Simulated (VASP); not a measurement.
# BiO (I4/mmm) in VASP: single point with PBEsol

Aim: the single point of BiO with PBEsol.

Everything below comes from runs of VASP 6.6.1. Logs are shortened: lines on timing, memory, paths and dates and some standing lists are left out, and cuts for length are marked.

**1. The cell of the first run**

Symmetry: I4/mmm, No. 139, tetragonal system. The conventional cell has a = 3.794 Å, b = 3.794 Å, c = 22.754 Å, α = 90.00°, β = 90.00°, γ = 90.00°. Bi (site symmetry 4mm) is surrounded by 5 O at 2.65 to 2.71 Å. Around O (site symmetry 4mm) lie 5 Bi at 2.65 to 2.71 Å.

The cell comes from a database or a generator and needn't be the stable form of this composition.

**2. Single point, PBEsol (Se replaced by O, lengths x 0.879, strained and moved within the space group)**

File INCAR:

```
SYSTEM = BiO
PREC     = Accurate       ! precision mode
ENCUT    = 520            ! plane-wave cutoff, eV
EDIFF    = 1E-6           ! SCF threshold, eV
ISMEAR   = 0              ! smearing method
SIGMA    = 0.1            ! smearing width, eV
LREAL    = .FALSE.        ! projectors in reciprocal space
LASPH    = .TRUE.         ! aspherical terms in the spheres
NELM     = 100            ! most SCF steps
ALGO     = Fast           ! electronic algorithm
ISIF     = 2              ! what is computed and relaxed
LWAVE    = .FALSE.        ! write WAVECAR
LCHARG   = .FALSE.        ! write CHGCAR
GGA      = PS             ! functional
NBANDS   = 29             ! bands
```

File KPOINTS:

```
Automatic mesh
0
G
  6 6 6
  0 0 0
```

File POSCAR:

```
BiO
1.0
   -1.8972181190      1.8972181190     11.3770231738
    1.8972181190     -1.8972181190     11.3770231738
    1.8972181190      1.8972181190    -11.3770231738
Bi O
2 2
Direct
    0.6840900000      0.6840900000      0.0000000000
    0.3159100000      0.3159100000      0.0000000000
    0.8003920000      0.8003920000      0.0000000000
    0.1996080000      0.1996080000      0.0000000000
```

Potentials or basis: VASP PAW PBE potentials, release 64 (Bi_d, O).

The run is started by

```sh
$ cat potpaw_PBE.64/Bi_d/POTCAR potpaw_PBE.64/O/POTCAR > POTCAR
$ mpirun -np 1 vasp_std > vasp.out
```

OUTCAR:

```text
SYSTEM = BiO
   PREC = Accurate
   ENCUT = 520
   EDIFF = 1E-6
   ISMEAR = 0
   LREAL = .FALSE.
   LASPH = .TRUE.
   NELM = 100
   ISIF = 2
   GGA = PS

 ion  position               nearest neighbor table
   1  0.684  0.684  0.000-   3 2.65   4 2.71   4 2.71   4 2.71   4 2.71
   2  0.316  0.316  0.000-   4 2.65   3 2.71   3 2.71   3 2.71   3 2.71
   3  0.800  0.800  0.000-   1 2.65   2 2.71   2 2.71   2 2.71   2 2.71
   4  0.200  0.200  0.000-   2 2.65   1 2.71   1 2.71   1 2.71   1 2.71

  LATTYP: Found a body centered tetragonal cell.
 ALAT       =     3.7944362380
 C/A-ratio  =     5.9966869702

  Lattice vectors:

 A1 = (  -1.8972181190,   1.8972181190,  11.3770231738)
 A2 = (   1.8972181190,  -1.8972181190,  11.3770231738)
 A3 = (   1.8972181190,   1.8972181190, -11.3770231738)

Analysis of symmetry for initial positions (statically):
=====================================================================
 Subroutine PRICEL returns:
 Original cell was already a primitive cell.

 Routine SETGRP: Setting up the symmetry group for a
 body centered tetragonal supercell.

 Subroutine GETGRP returns: Found 16 space group operations
 (whereof 16 operations were pure point group operations)
 out of a pool of 16 trial point group operations.

The static configuration has the point symmetry D_4h.

Analysis of symmetry for dynamics (positions and initial velocities):
=====================================================================
 Subroutine PRICEL returns:
 Original cell was already a primitive cell.

 Routine SETGRP: Setting up the symmetry group for a
 body centered tetragonal supercell.

 Subroutine GETGRP returns: Found 16 space group operations
 (whereof 16 operations were pure point group operations)
 out of a pool of 16 trial point group operations.

The dynamic configuration has the point symmetry D_4h.

 Subroutine INISYM returns: Found 16 space group operations
 (whereof 16 operations are pure point group operations),
 and found     1 'primitive' translations

----------------------------------------------------------------------------------------

                                     Primitive cell

  volume of cell :     163.8035

  direct lattice vectors                    reciprocal lattice vectors
    -1.897218119  1.897218119 11.377023174     0.000000000  0.263543762  0.043948227
     1.897218119 -1.897218119 11.377023174     0.263543762  0.000000000  0.043948227
     1.897218119  1.897218119-11.377023174     0.263543762  0.263543762  0.000000000
[... 91 lines left out ...]
   NSW    =      0    number of steps for IOM
   IBRION =     -1    ionic relax: 0-MD 1-quasi-New 2-CG
   NFREE  =      0    steps in history (QN), initial steepest desc. (CG)
   ISIF   =      2    stress and relaxation
   ISYM   =      2    0-nonsym 1-usesym 2-fastsym
   POTIM  = 0.5000    time-step for ionic-motion
   TEBEG  =    0.0;   TEEND  =   0.0 temperature during run
   PSTRESS=    0.0 pullay stress
   NELECT =      42.0000    total number of electrons
   NUPDOWN=      -1.0000    fix difference up-down
   EMIN   =  10.00;   EMAX   =-10.00  energy-range for DOS
   EFERMI =   0.00;   METHOD = LEGACY
   ISMEAR =     0;   SIGMA  =   0.10  broadening in eV -4-tet -1-fermi 0-gaus
   EFERMI_NEDOS =   21; number of points for ismear=-14 and -15
   IALGO  =     68    algorithm
   IMIX   =      4    mixing-type and parameters
     AMIX     =   0.40;   BMIX     =  1.00
     AMIX_MAG =   1.60;   BMIX_MAG =  1.00
  volume/ion in A,a.u.               =      40.95       276.35
  Fermi-wavevector in a.u.,A,eV,Ry     =   1.040040  1.965391 14.717205  1.081684
  Thomas-Fermi vector in A             =   2.174598
   LORBIT       =      0    0 simple, 1 ext, 2 COOP (PROOUT), +10 PAW based schemes
   GGA     = PS    functional components
   LHFCALC =     F    Hartree Fock is set to
   AEXX    =    0.0000 exact exchange contribution
   IVDW    =     0    specifies the selected vdW correction
   LEPSILON=     F    determine dielectric tensor
   LRPA    =     F    only Hartree local field effects (RPA)
 non-spin polarized calculation
 RMM-DIIS sequential band-by-band and
 Gauss-broadening in eV      SIGMA  =   0.10
  energy-cutoff  :      520.00
  volume of cell :      163.80
 maximum number of plane-waves:      4430
 NGX is ok and might be reduce to    90
   NGX = 43   NGY = 43   NGZ = 43

 number of electron      42.0000001 magnetization

 Free energy of the ion-electron system (eV)
  ---------------------------------------------------
  ext. energy  EPLUGINS =         0.00000000
  ---------------------------------------------------
  free energy    TOTEN  =       -19.98984074 eV

  energy without entropy =      -19.96364696  energy(sigma->0) =      -19.97674385

 E-fermi :   1.3145     XC(G=0):  -6.3353

 val. band max:        1.2770734843   @ k =  -0.3333   0.3333   0.0000
 cond. band min:       1.3278698903   @ k =   0.5000   0.5000   0.3333
 fundamental gap:      0.0507964060
 Fermi energy:         1.3144760970

 k-point     1 :       0.0000    0.0000    0.0000
  band No.  band energies     occupation
      1     -22.2145      2.00000
      2     -22.2078      2.00000
      3     -22.2058      2.00000
      4     -22.1685      2.00000
      5     -22.1661      2.00000
      6     -22.1661      2.00000
[... 757 lines left out ...]
     28       6.7311      0.00000
     29       7.9975      0.00000

 [... further k-points ...]

------------------------ aborting loop because EDIFF is reached ----------------------------------------

  FORCE on cell =-STRESS in cart. coord.  units (eV):
  Direction    XX          YY          ZZ          XY          YZ          ZX
  --------------------------------------------------------------------------------------
  -------------------------------------------------------------------------------------
  Total       -9.2812499     -9.2812499     -7.2460884      0.0000000      0.0000000      0.0000000
  in kB      -90.7807749    -90.7807749    -70.8746702      0.0000000      0.0000000      0.0000000
  external PRESSURE =     -84.1454067 kB  Pullay stress =       0.0000000 kB

 VOLUME and BASIS-vectors are now :
 -----------------------------------------------------------------------------
  energy-cutoff  :      520.00
  volume of cell :      163.80
      direct lattice vectors                 reciprocal lattice vectors
    -1.897218119  1.897218119 11.377023174     0.000000000  0.263543762  0.043948227
     1.897218119 -1.897218119 11.377023174     0.263543762  0.000000000  0.043948227
     1.897218119  1.897218119-11.377023174     0.263543762  0.263543762  0.000000000

 POSITION                                       TOTAL-FORCE (eV/Angst)
 -----------------------------------------------------------------------------------
      0.00000      0.00000     15.56582        -0.000000     -0.000000      1.777584
      0.00000      0.00000      7.18823        -0.000000     -0.000000     -1.777584
      0.00000      0.00000     18.21216         0.000000      0.000000     -0.791447
      0.00000      0.00000      4.54189        -0.000000     -0.000000      0.791447
 -----------------------------------------------------------------------------------
    total drift:                               -0.000000     -0.000000      0.000000

  FREE ENERGIE OF THE ION-ELECTRON SYSTEM (eV)
  ---------------------------------------------------
  free  energy   TOTEN  =       -19.9898407395 eV

  energy  without entropy=      -19.9636469639  energy(sigma->0) =      -19.97674385
```

OSZICAR:

```text
N       E                     dE             d eps       ncg     rms          rms(c)
DAV:   1     0.438753167678E+03    0.43875E+03   -0.21186E+04  1804   0.142E+03
DAV:   2     0.348910563439E+02   -0.40386E+03   -0.39168E+03  1917   0.383E+02
DAV:   3    -0.217939460914E+02   -0.56685E+02   -0.55294E+02  2150   0.162E+02
DAV:   4    -0.241620307115E+02   -0.23681E+01   -0.23587E+01  1835   0.382E+01
DAV:   5    -0.242580211600E+02   -0.95990E-01   -0.95985E-01  2408   0.725E+00    0.116E+01
RMM:   6    -0.214811514985E+02    0.27769E+01   -0.14584E+01  2118   0.159E+01    0.101E+01
RMM:   7    -0.200901744501E+02    0.13910E+01   -0.22842E+00  2089   0.900E+00    0.249E+00
RMM:   8    -0.199757184743E+02    0.11446E+00   -0.85328E-01  2160   0.573E+00    0.669E-01
RMM:   9    -0.199926406199E+02   -0.16922E-01   -0.24936E-01  2365   0.377E+00    0.643E-01
RMM:  10    -0.199867285202E+02    0.59121E-02   -0.30663E-02  2137   0.146E+00    0.159E-01
RMM:  11    -0.199949045553E+02   -0.81760E-02   -0.27053E-02  2106   0.103E+00    0.548E-01
RMM:  12    -0.199909958525E+02    0.39087E-02   -0.36372E-03  2321   0.478E-01    0.348E-01
RMM:  13    -0.199899193274E+02    0.10765E-02   -0.94565E-03  2335   0.514E-01    0.985E-02
RMM:  14    -0.199898524463E+02    0.66881E-04   -0.15253E-03  2263   0.278E-01    0.708E-02
RMM:  15    -0.199898353385E+02    0.17108E-04   -0.42029E-04  2528   0.152E-01    0.228E-02
RMM:  16    -0.199898382008E+02   -0.28624E-05   -0.97133E-05  2415   0.704E-02    0.126E-02
RMM:  17    -0.199898398031E+02   -0.16022E-05   -0.35545E-05  2482   0.369E-02    0.369E-03
RMM:  18    -0.199898407395E+02   -0.93641E-06   -0.54524E-06  2093   0.164E-02
   1 F= -.19989841E+02 E0= -.19976744E+02  d E =-.261938E-01
```

stdout:

```text
POSCAR found type information on POSCAR BiO
 POSCAR found :  2 types and       4 ions
 scaLAPACK will be used
 -----------------------------------------------------------------------------
|                                                                             |
|                                                                             |
|     You enforced a specific xc type in the INCAR file but a different       |
|     I HOPE YOU KNOW WHAT YOU ARE DOING!                                     |
|                                                                             |
 -----------------------------------------------------------------------------

 LDA part: xc-table for (Slater+PW92), standard interpolation
 POSCAR, INCAR and KPOINTS ok, starting setup
 FFT: planning ... GRIDC
 FFT: planning ... GRID_SOFT
 FFT: planning ... GRID
 WAVECAR not read
 entering main loop
```

Wall time 25 min (1 thread of AMD EPYC 9R45 (Zen 5), shared host); peak memory 1.3 GiB.

What came out:

```yaml
Free_energy: -19.9898 eV
Pressure: -8.4 GPa
Largest_force: 1.778 eV/Å
Band_gap_on_the_k_mesh: none (metal or under the smearing width)
```

Forces on the atoms (eV/Å):
```
Bi   0.000  0.000  1.778
Bi   0.000  0.000 -1.778
O    0.000  0.000 -0.791
O    0.000  0.000  0.791
```

Stress tensor (GPa, compression positive):
```
-9.08  0.00  0.00
 0.00 -9.08  0.00
 0.00  0.00 -7.09
```

Levels at points of the mesh, in eV from the Fermi level:
```csv
k point,band 19,band 20,band 21,band 22,band 23,band 24
"(0.00, 0.00, 0.00)",-3.29,-2.30,-0.27,0.68,3.21,3.55
"(0.50, 0.00, 0.00)",-2.52,-2.52,-1.04,-1.04,1.15,1.17
"(0.50, 0.50, 0.00)",-3.17,-3.17,1.39,1.40,1.89,1.90
"(0.50, 0.50, 0.50)",-3.29,-2.30,-0.34,0.78,3.52,3.55
```

Caveat: the k mesh is coarse (spacing up to 0.39 Å⁻¹), so the values aren't converged; the PAW data sets were made with another functional, which shifts forces and pressure a little; spin-orbit coupling is left out, which moves the levels of the heavy elements.
